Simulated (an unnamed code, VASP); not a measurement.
## Cross-check of CuPd (Skaergaardite) between VASP and the unnamed code

Aim: how closely do two programs agree when they are given the same cell, functional and k mesh? The cell is taken from a series of VASP runs on this material, whose earlier steps may have relaxed, scaled or displaced it; both programs get it as it stands.

Main program and level: unnamed code; plane waves, with VASP 6.6.1 beside it; relaxation of cell and atoms at LDA.

## (1) The structure

The structure is cubic, space group Pm-3m (No. 221). The conventional cell has a = 2.934 Å, b = 2.934 Å, c = 2.934 Å, α = 90.00°, β = 90.00°, γ = 90.00°. Nearest to Pd lie 8 Cu at 2.54 Å. Nearest to Cu lie 8 Pd at 2.54 Å. Farther neighbours are not listed.

Coordinates:

```cif
data_structure
_symmetry_space_group_name_H-M 'Pm-3m'
_symmetry_Int_Tables_number 221
_cell_length_a 2.9338
_cell_length_b 2.9338
_cell_length_c 2.9338
_cell_angle_alpha 90.000
_cell_angle_beta 90.000
_cell_angle_gamma 90.000
_cell_volume 25.25
loop_
_atom_site_label
_atom_site_type_symbol
_atom_site_symmetry_multiplicity
_atom_site_Wyckoff_symbol
_atom_site_fract_x
_atom_site_fract_y
_atom_site_fract_z
_atom_site_occupancy
Pd1 Pd 1 b 0.50000 0.50000 0.50000 1
Cu1 Cu 1 a 0.00000 0.00000 0.00000 1
```

## (2) the unnamed code: relaxation of cell and atoms, LDA

The unnamed code runs on its default PAW (the set named soft_2) files.

The relaxed volume is the usual yardstick between codes: its relative difference is about their pressure difference at one cell divided by the bulk modulus.

Contents of input.yaml:

```yaml
crystal:
  lattice:
    - [2.9337591429, 0.0, 0.0]
    - [0.0, 2.9337591429, 0.0]
    - [0.0, 0.0, 2.9337591429]
  atoms:
    - { symbol: Pd, position: [0.5, 0.5, 0.5] }
    - { symbol: Cu, position: [0.0, 0.0, 0.0] }
hamiltonian:
  xc: lda
  pseudopotentials: { kind: paw }
kpoints:
  mp_grid: { grid: [16, 16, 16] }
scf:
  occupations: { method: methfessel_paxton, width: 0.15 }
relax:
  f_tol: 0.01
  max_steps: 60
  cell: { stress_tol: 0.05 }
output:
  forces: true
  stress: true
```

On the command line:

```sh
$ dft run input.yaml --threads 4 --pin off --max-ram 9216MiB --backend cpu --events-out ev --progress --plain --runs-dir out
```

Numbers of over 12 decimals in the logs are rounded to 6 here.

What it wrote:

```text
Engine: dft, aarch64-unknown-linux-gnu
Pseudopotentials: kind: paw
Pseudopotential: Pd, paw, valence charge 18, recommended cutoff 420 eV (normal), Pd.paw
Pseudopotential: Cu, paw, valence charge 19, recommended cutoff 420 eV (normal), Cu.paw
Functional definition: SPW92
  exchange = slater_x
  correlation = pw_c
Crystal: 2 atoms, lattice volume = 25.251 Å³
Basis set: ecut = 420 eV, 485 PW (Γ)
Bands: 23, of which v1, the nominal top of the filled ones, is band 19 counted from 1 (18 counted from 0)
Symmetry: 48 space group operations
Space group: Pm-3m (ITA 221), of the structure as read, at distance tolerance 2.9e-5 Å
k-points: 165 of 4096
Non-local potential: Pd, projectors of the file, l = 0: 2, l = 1: 2, l = 2: 2, l = 3: 1
Non-local potential: Cu, projectors of the file, l = 0: 3, l = 1: 2, l = 2: 3, l = 3: 1
PAW form: soft (Blöchl's): semilocal exchange-correlation on the pseudo side does not see the compensation charge
PAW frozen core: Pd, regenerated for the run's functional, and the local potential with it (the file was generated under x = pbe(κ = 0.804, μ = 0.219515), c = pbe(β = 0.066725))
PAW frozen core: Cu, regenerated for the run's functional, and the local potential with it (the file was generated under x = pbe(κ = 0.804, μ = 0.219515), c = pbe(β = 0.066725))
PAW one-centre angular grid: Pd, 590 points (default); XC on 64 Gauss nodes
PAW one-centre angular grid: Cu, 590 points (default); XC on 64 Gauss nodes
Initial density: superposition of atomic densities (neutral atoms: chi_scale 0, normalization atom), corrected by the library's trained network
Initial wavefunctions: pseudopotential atomic-orbital guess
Functional: x = slater, c = lda
SCF iter   1: F=—  HF=-13400.526288 eV  |F-HF|=—  |Δ(HF+E_count)|=         —  Δρ=1.66e-2  dr2=3.56e-2  ethr=1.77e-3  ⟨swp⟩=5.1  Hψ=15564  notcnv=0
preconditioner: auto → none  [metal: Δε(μ)=0.003 eV  Ē_g=11.024 eV  σ=0.150 eV  W_gap=0.02  n_scr=6 (ndim 8)  ℏωp=33.9 eV  f_vac=0.000  D(μ)=1.72/eV (n_scr^D=18)  sad-step TF]
SCF iter   2: F=—  HF=-13400.518396 eV  |F-HF|=—  |Δ(HF+E_count)|=   7.89e-3  S|Δr|=    0.00e0  Δρ=5.31e-3  dr2=6.65e-3  ethr=9.63e-5  ⟨swp⟩=2.3  Hψ=7180  notcnv=0
SCF iter   3: F=—  HF=-13400.517094 eV  |F-HF|=—  |Δ(HF+E_count)|=   1.30e-3  S|Δr|=    0.00e0  Δρ=1.34e-3  dr2=3.49e-4  ethr=1.80e-5  ⟨swp⟩=2.3  Hψ=5406  notcnv=0
SCF iter   4: F=—  HF=-13400.517017 eV  |F-HF|=—  |Δ(HF+E_count)|=   7.67e-5  S|Δr|=    0.00e0  Δρ=5.06e-4  dr2=6.46e-5  ethr=9.43e-7  ⟨swp⟩=1.2  Hψ=3803  notcnv=0
SCF iter   5: F=—  HF=-13400.517002 eV  |F-HF|=—  |Δ(HF+E_count)|=   1.49e-5  S|Δr|=    0.00e0  Δρ=5.97e-5  dr2=7.17e-7  ethr=1.75e-7  ⟨swp⟩=1.5  Hψ=4147  notcnv=0
SCF iter   6: F=-13400.517002 eV  HF=-13400.517002 eV  |F-HF|=2.82e-9  |Δ(HF+E_count)|=   2.98e-8  S|Δr|=    0.00e0  Δρ=6.27e-6  dr2=4.43e-9  ethr=2.70e-10  ⟨swp⟩=4.1  Hψ=13074  notcnv=0
SCF 1 converged in 6 iterations: F = -13400.517002 eV  dr2 = 4.43e-9
  greatest PAW one-centre occupation: 1.000 electrons in one spin orbital (limit 2), on the Cu atom at site 1 (counted from 0), in its partial waves of l = 0
relax step   1: F+E_penalty+E_count = -13400.51700218 eV  Δ(F+E_penalty+E_count) = +0.000e0 eV  max|allowed force component| = 9.427e-29 eV/Å  Δτ_max = 0.0000 Å  P = -0.883 GPa  Ω = 25.251 Å³  (6 SCF iters, dr2 threshold 1.00e-7 eV, accepted)
[...]
relax step   2: F+E_penalty+E_count = -13400.51734975 eV  Δ(F+E_penalty+E_count) = -3.476e-4 eV  max|allowed force component| = 5.489e-30 eV/Å  Δτ_max = 0.0000 Å  P = -0.051 GPa  Ω = 25.148 Å³  energy of the carried Pulay correction = +4.741e-5 eV  (4 SCF iters, dr2 threshold 2.00e-7 eV, accepted)
[...]
relax step   3: F+E_penalty+E_count = -13400.51735369 eV  Δ(F+E_penalty+E_count) = -3.948e-6 eV  max|allowed force component| = 1.144e-29 eV/Å  Δτ_max = 0.0000 Å  P = +0.000 GPa  Ω = 25.142 Å³  energy of the carried Pulay correction = +5.032e-5 eV  (3 SCF iters, dr2 threshold 6.54e-9 eV, accepted)
[...]
relax step   4: F+E_penalty+E_count = -13400.51730420 eV  Δ(F+E_penalty+E_count) = +4.950e-5 eV  max|allowed force component| = 1.058e-29 eV/Å  Δτ_max = 0.0000 Å  P = +0.001 GPa  Ω = 25.142 Å³  stress off target by 8.27e-4 GPa  SCF on the basis re-selected at this cell (its energy is not comparable with the rows above)  (5 SCF iters)
basis re-selected at this cell: Δ(F+E_penalty+E_count) = +4.950e-5 eV, ΔP = +0.001 GPa vs the last step (what re-selecting the basis moved, of the pressure what is left beyond the Pulay correction that the steps carried, after the strain that the cell walked since its last selection, with what the two solves' SCF thresholds leave and, on support functions, any second-order correction that the steps lacked; it is no m [...]
SCF converged after 5 iterations
Stability not checked: this state was not tested for a lower state beside it, because cold or Methfessel-Paxton smearing, or corrected tetrahedra, fill the levels in a way that the test cannot read (fill_not_monotonic; see scf.lower_state_search)
Free energy (F): -13400.517304 eV
Harris-Foulkes:  -13400.517304 eV  (|F-HF|=3.64e-12)
Internal energy: -13400.520157 eV  (E = F + TS)
E sigma→0 (E₀):  -13400.518017 eV
Entropy (-TS):   0.002853 eV (1.426 meV/atom)
Fermi energy:    18.992054 eV
--- Per-component energies (eV) ---
  E_band       = -448.784283
  E_kinetic    = 816.750462
  E_local      = -5704.285931  (includes V_loc(G=0)·N_el)
  E_nonlocal   = 618.332309
  E_hartree    = 2467.125077
  E_xc         = -257.905514
  E_vxc        = -328.369456  (∫ρ·V_xc dr)
  E_paw        = -5216.985107  (= ΣΔE_a)
  E_vpaw       = -785.462126  (= ΣTr[D̂ρ^β])
  E_aug_tail   = 0.000421  (compensation charges beyond the density's cutoff)
  E_ewald      = -6124.682267
  E_core_change = 1.130394  (= ΣΔE_core)
  E_smearing   = 0.002853  (= −TS)
  E_closure    = 0.000000  (closes the sum)
  Σ components = -13400.517304   (vs F -13400.517304, Δ=0.00e0)
--- Forces (eV/Å), atoms counted from 1 ---
  atom   1  Pd     0.00000000     0.00000000    -0.00000000
  atom   2  Cu    -0.00000000    -0.00000000     0.00000000
  max |Σ_I F_I| component: 2.09e-29 eV/Å
--- Stress (GPa, compression-positive) ---
        0.000827       0.000000       0.000000
        0.000000       0.000827       0.000000
        0.000000       0.000000       0.000827
  P = ⅓ Tr σ = 0.0008 GPa (0.008 kbar)
--- Relaxed structure (3 steps of the walk, 3 accepted, 1 SCFs on fresh bases) ---
  F+E_penalty+E_count = -13400.51730420 eV   max|allowed force component| = 1.058e-29 eV/Å   (the final SCF, on the basis selected at the relaxed cell)
  cell:  # Å, volume = 25.1418 Å³
    - [2.929537, 0, 0]
    - [0, 2.929537, 0]
    - [0, 0, 2.929537]
  atoms:
    - { symbol: Pd, position: [0.5, 0.5, 0.5] }
    - { symbol: Cu, position: [0, 0, 0] }
```

It took 4.2 s on 4 threads of Arm Neoverse V1, shared host; peak memory 0.4 GiB; 15 s of CPU time.

## (3) VASP: relaxation of cell and atoms, LDA

The same cell, functional (in two slightly different forms), mesh and smearing now go to VASP, with its own data sets and cutoff.

Lines of VASP's logs that name or quote its potential files are left out.

Contents of INCAR:

```
SYSTEM = CuPd
PREC = Accurate
ENCUT = 450
EDIFF = 1E-06
NELM = 100
ISMEAR = 1
SIGMA = 0.15
LREAL = .FALSE.
ALGO = Normal
GGA = CA
NBANDS = 16
LASPH = .TRUE.
LORBIT = 11
LWAVE = .FALSE.
LCHARG = .FALSE.
KPAR = 4
IBRION = 2
NSW = 50
ISIF = 3
EDIFFG = -0.006
```

Contents of POSCAR:

```
CuPd
1.0
    2.9337591429      0.0000000000      0.0000000000
    0.0000000000      2.9337591429      0.0000000000
    0.0000000000      0.0000000000      2.9337591429
Pd Cu
1 1
Direct
    0.5000000000      0.5000000000      0.5000000000
    0.0000000000      0.0000000000      0.0000000000
```

Contents of KPOINTS:

```
Automatic mesh
0
Gamma
16 16 16
0 0 0
```

The projector-augmented-wave data sets are Pd and Cu (LDA family, release 64).

On the command line:

```sh
$ mpirun -np 4 vasp_std
```

What it wrote:

```text
[banner, memory and clock lines left out]
running    4 mpi-ranks, on    1 nodes
 distrk:  each k-point on    1 cores,    4 groups
 distr:  one band on    1 cores,    1 groups

 POSCAR found type information on POSCAR PdCu
 POSCAR found :  2 types and       2 ions
 LDA part: xc-table for (Slater(with rela. corr.)+CA(PZ))
 , standard interpolation
 POSCAR, INCAR and KPOINTS ok, starting setup
 FFT: planning ... GRIDC
 FFT: planning ... GRID_SOFT
 FFT: planning ... GRID
 WAVECAR not read
 entering main loop
       N       E                     dE             d eps       ncg     rms          rms(c)
DAV:   1     0.976641906364E+02    0.97664E+02   -0.96519E+03  5800   0.171E+03
DAV:   2    -0.101491195670E+02   -0.10781E+03   -0.10219E+03  5408   0.279E+02
DAV:   3    -0.128348725212E+02   -0.26858E+01   -0.26297E+01  6640   0.532E+01
DAV:   4    -0.128773548064E+02   -0.42482E-01   -0.42467E-01  6264   0.534E+00
DAV:   5    -0.128792763970E+02   -0.19216E-02   -0.19216E-02  7976   0.122E+00    0.135E+01
DAV:   6    -0.135379526932E+02   -0.65868E+00   -0.24097E+01  5296   0.177E+02    0.957E+00
DAV:   7    -0.114557191518E+02    0.20822E+01   -0.54865E+00  6624   0.103E+02    0.281E+00
DAV:   8    -0.114330628256E+02    0.22656E-01   -0.29150E-01  6704   0.747E+00    0.196E+00
DAV:   9    -0.114222770884E+02    0.10786E-01   -0.62367E-03  8024   0.148E+00    0.276E-01
DAV:  10    -0.114215393780E+02    0.73771E-03   -0.57740E-03  6048   0.338E+00    0.972E-02
DAV:  11    -0.114214515795E+02    0.87798E-04   -0.46791E-04  8240   0.668E-01    0.338E-02
DAV:  12    -0.114214349199E+02    0.16660E-04   -0.78271E-05  7544   0.388E-01    0.724E-03
DAV:  13    -0.114214345347E+02    0.38523E-06   -0.80411E-06  7480   0.463E-02
   1 F= -.11421435E+02 E0= -.11422511E+02  d E =-.114214E+02
 curvature:   0.00 expect dE= 0.000E+00 dE for cont linesearch  0.000E+00
 trial: gam= 0.00000 g(F)=  0.000E+00 g(S)=  0.554E-03 ort = 0.000E+00 (trialstep = 0.100E+01)
 search vector abs. value=  0.554E-03
 bond charge predicted
       N       E                     dE             d eps       ncg     rms          rms(c)
DAV:   1    -0.114363036450E+02   -0.14869E-01   -0.19324E-01  5392   0.107E+01    0.100E+00
DAV:   2    -0.114270387494E+02    0.92649E-02   -0.95462E-02  5376   0.119E+01    0.534E-01
DAV:   3    -0.114231057871E+02    0.39330E-02   -0.40798E-02  5528   0.991E+00    0.370E-01
DAV:   4    -0.114215151354E+02    0.15907E-02   -0.34776E-03  7216   0.274E+00    0.131E-01
DAV:   5    -0.114213412860E+02    0.17385E-03   -0.66867E-04  8136   0.971E-01    0.341E-02
DAV:   6    -0.114213234624E+02    0.17824E-04   -0.11622E-04  7992   0.295E-01    0.381E-03
DAV:   7    -0.114213233856E+02    0.76746E-07   -0.17584E-06  4224   0.132E-02
   2 F= -.11421323E+02 E0= -.11422373E+02  d E =0.111149E-03
 trial-energy change:    0.000111  1 .order    0.000094   -0.000554    0.000741
 step:   0.4081(harm=  0.4276)  dis= 0.00000  next Energy=   -11.421546 (dE=-0.112E-03)
 bond charge predicted
       N       E                     dE             d eps       ncg     rms          rms(c)
DAV:   1    -0.114267758197E+02   -0.54524E-02   -0.67623E-02  5376   0.637E+00    0.585E-01
DAV:   2    -0.114234372138E+02    0.33386E-02   -0.31245E-02  5376   0.706E+00    0.293E-01
DAV:   3    -0.114220826964E+02    0.13545E-02   -0.13692E-02  5504   0.558E+00    0.210E-01
DAV:   4    -0.114216045449E+02    0.47815E-03   -0.10805E-03  7184   0.157E+00    0.709E-02
DAV:   5    -0.114215482609E+02    0.56284E-04   -0.10550E-04  8008   0.316E-01    0.761E-03
DAV:   6    -0.114215479883E+02    0.27262E-06   -0.11215E-05  6544   0.400E-02    0.243E-03
DAV:   7    -0.114215479055E+02    0.82768E-07   -0.93931E-08  2992   0.963E-03
   3 F= -.11421548E+02 E0= -.11422614E+02  d E =-.113371E-03
 curvature:  -0.21 expect dE=-0.105E-07 dE for cont linesearch -0.105E-07
 trial: gam= 0.00000 g(F)=  0.226E-66 g(S)=  0.491E-07 ort =-0.521E-05 (trialstep = 0.882E+00)
 search vector abs. value=  0.492E-07
 reached required accuracy - stopping structural energy minimisation
```

Parts of OUTCAR (step 3):

```text
ion  position               nearest neighbor table
   1  0.500  0.500  0.500-   2 2.54   2 2.54   2 2.54   2 2.54   2 2.54   2 2.54   2 2.54   2 2.54

  LATTYP: Found a simple cubic cell.
 ALAT       =     2.9337591429

 Subroutine GETGRP returns: Found 48 space group operations
 (whereof 48 operations were pure point group operations)

The static configuration has the point symmetry O_h .

 Found    165 irreducible k-points:

   k-points           NKPTS =    165   k-points in BZ     NKDIM =    165   number of bands    NBANDS=     16

   dimension x,y,z NGX =    20 NGY =   20 NGZ =   20
   dimension x,y,z NGXF=    40 NGYF=   40 NGZF=   40

   ENCUT  =  450.0 eV  33.07 Ry    5.75 a.u.   5.07  5.07  5.07*2*pi/ulx,y,z

   NELECT =      21.0000    total number of electrons

 k-points in reciprocal lattice and weights: Automatic mesh
   0.00000000  0.00000000  0.00000000       0.000
   0.06250000  0.00000000  0.00000000       0.001
   0.12500000  0.00000000  0.00000000       0.001
   0.18750000  0.00000000  0.00000000       0.001
   0.25000000  0.00000000  0.00000000       0.001
   0.31250000  0.00000000  0.00000000       0.001
   0.37500000  0.00000000  0.00000000       0.001
   0.43750000  0.00000000  0.00000000       0.001
   0.50000000  0.00000000  0.00000000       0.001
[...]
0.50000000  0.50000000  0.43750000       0.001
   0.50000000  0.50000000  0.50000000       0.000

 average (electrostatic) potential at core
       1 -71.2291       2 -62.2404

 E-fermi :   8.9480

 k-point     1 :       0.0000    0.0000    0.0000
  band No.  band energies     occupation
    ...
      7       7.7895      2.00000
      8       7.7895      2.00000
      9       8.8744      1.72919
     10       8.8744      1.72919
     11       8.8744      1.72919
     12      18.1233      0.00000
     13      18.1233      0.00000
     14      18.1233      0.00000
     15      25.6598      0.00000
     16      25.6598      0.00000

 k-point     2 :       0.0625    0.0000    0.0000
  band No.  band energies     occupation
    ...
      7       7.7550      2.00000
      8       7.8030      2.00000
      9       8.7948      2.05436
     10       8.7948      2.05436
     11       8.8507      1.88099
     12      17.6443      0.00000
     13      18.2907      0.00000
     14      18.2907      0.00000
     15      25.5877      0.00000
     16      25.8862      0.00000

 k-point     3 :       0.1250    0.0000    0.0000
  band No.  band energies     occupation
    ...
      7       7.6534      2.00000
      8       7.8431      2.00000
      9       8.5761      2.00254
     10       8.5761      2.00254
     11       8.7808      2.06658
     12      16.5013      0.00000
     13      18.7720      0.00000
     14      18.7720      0.00000
     15      25.3845      0.00000
     16      26.0547      0.00000

  Total        0.0008235      0.0008235      0.0008235     -0.0000000     -0.0000000     -0.0000000
  in kB        0.0523871      0.0523871      0.0523871     -0.0000000     -0.0000000     -0.0000000
  external PRESSURE =       0.0523871 kB  Pullay stress =       0.0000000 kB

  energy-cutoff  :      450.00
  volume of cell :       25.19
      direct lattice vectors                 reciprocal lattice vectors
     2.931232417  0.000000000 -0.000000000     0.341153432  0.000000000 -0.000000000
    -0.000000000  2.931232417  0.000000000    -0.000000000  0.341153432  0.000000000
     0.000000000 -0.000000000  2.931232417     0.000000000 -0.000000000  0.341153432

 POSITION                                       TOTAL-FORCE (eV/Angst)
 -----------------------------------------------------------------------------------
      1.46562      1.46562      1.46562        -0.000000      0.000000      0.000000
      0.00000      0.00000      0.00000         0.000000     -0.000000      0.000000
 -----------------------------------------------------------------------------------
    total drift:                               -0.000000      0.000000      0.000000

  FREE ENERGIE OF THE ION-ELECTRON SYSTEM (eV)
  ---------------------------------------------------
  free  energy   TOTEN  =       -11.4215479055 eV

  energy  without entropy=      -11.4247448839  energy(sigma->0) =      -11.42261357

 reached required accuracy - stopping structural energy minimisation

 total charge
# of ion       s       p       d       tot
------------------------------------------
    1        0.497   0.527   8.591   9.614
    2        0.468   0.392   9.200  10.060
--------------------------------------------------
tot          0.964   0.919  17.791  19.674

[... 3 further parts left out ...]
```

CONTCAR:

```
CuPd
   1.00000000000000
     2.9312324166342290    0.0000000000000000   -0.0000000000000000
    -0.0000000000000000    2.9312324166342290    0.0000000000000000
     0.0000000000000000   -0.0000000000000000    2.9312324166342290
  Pd              Cu
     1     1
Direct
     0.5000000000000000    0.5000000000000000    0.5000000000000000
     0.0000000000000000    0.0000000000000000    0.0000000000000000
```

## (4) Comparison

Known differences besides the potentials themselves: the two LDA forms differ slightly; both relaxations stop at a tolerance, which leaves soft axes loose, and VASP keeps its plane-wave basis; the data sets hold 37 valence electrons in the unnamed code (default PAW (the set named soft_2) files) and 21 in VASP; the cutoff is 420 eV in the unnamed code and 450 eV in VASP; VASP's log shows a relativistic correction to its local exchange, the unnamed code's none; the unnamed code adds a Pulay correction to the stress that steers its cell, VASP none. Total energies have different zeros and are not compared.

Compared:

```tsv
quantity	unnamed code	VASP	difference
volume (Å³)	25.14	25.19	-0.17 %
edge a after relaxation, in the typed setting (Å)	2.929	2.931	-0.06 %
```

The walks stopped with 0.00 GPa left in the unnamed code and 0.01 GPa in VASP; each walk ends within a tolerance, so the volume difference is uncertain by about these residues over the bulk modulus, most in soft cells.

## (5) Results

| Property | Result |
| --- | --- |
| difference in volume (relaxation of cell and atoms, LDA) | -0.17 % |

**Reading.** The difference in volume is -0.17 % (relaxation of cell and atoms, LDA), within the 1.2 % picked in this series as the mark of a large difference, as far as the stopping tolerances let one tell. How closely two codes agree says nothing of how well the functional describes the real material.

[Lines on the potential files, build, host, timing and source positions are cut from VASP's logs without a mark.]

[Logs are printed without paths, hosts, clocks, repeated set-up lines and the standing remarks that a program may print on its own settings, such as how far it seeks lower states.]

[Hosts, paths, dates, database ids (printed as entryN), source tags and the programs' standing remarks are cut or masked in the printed files.]
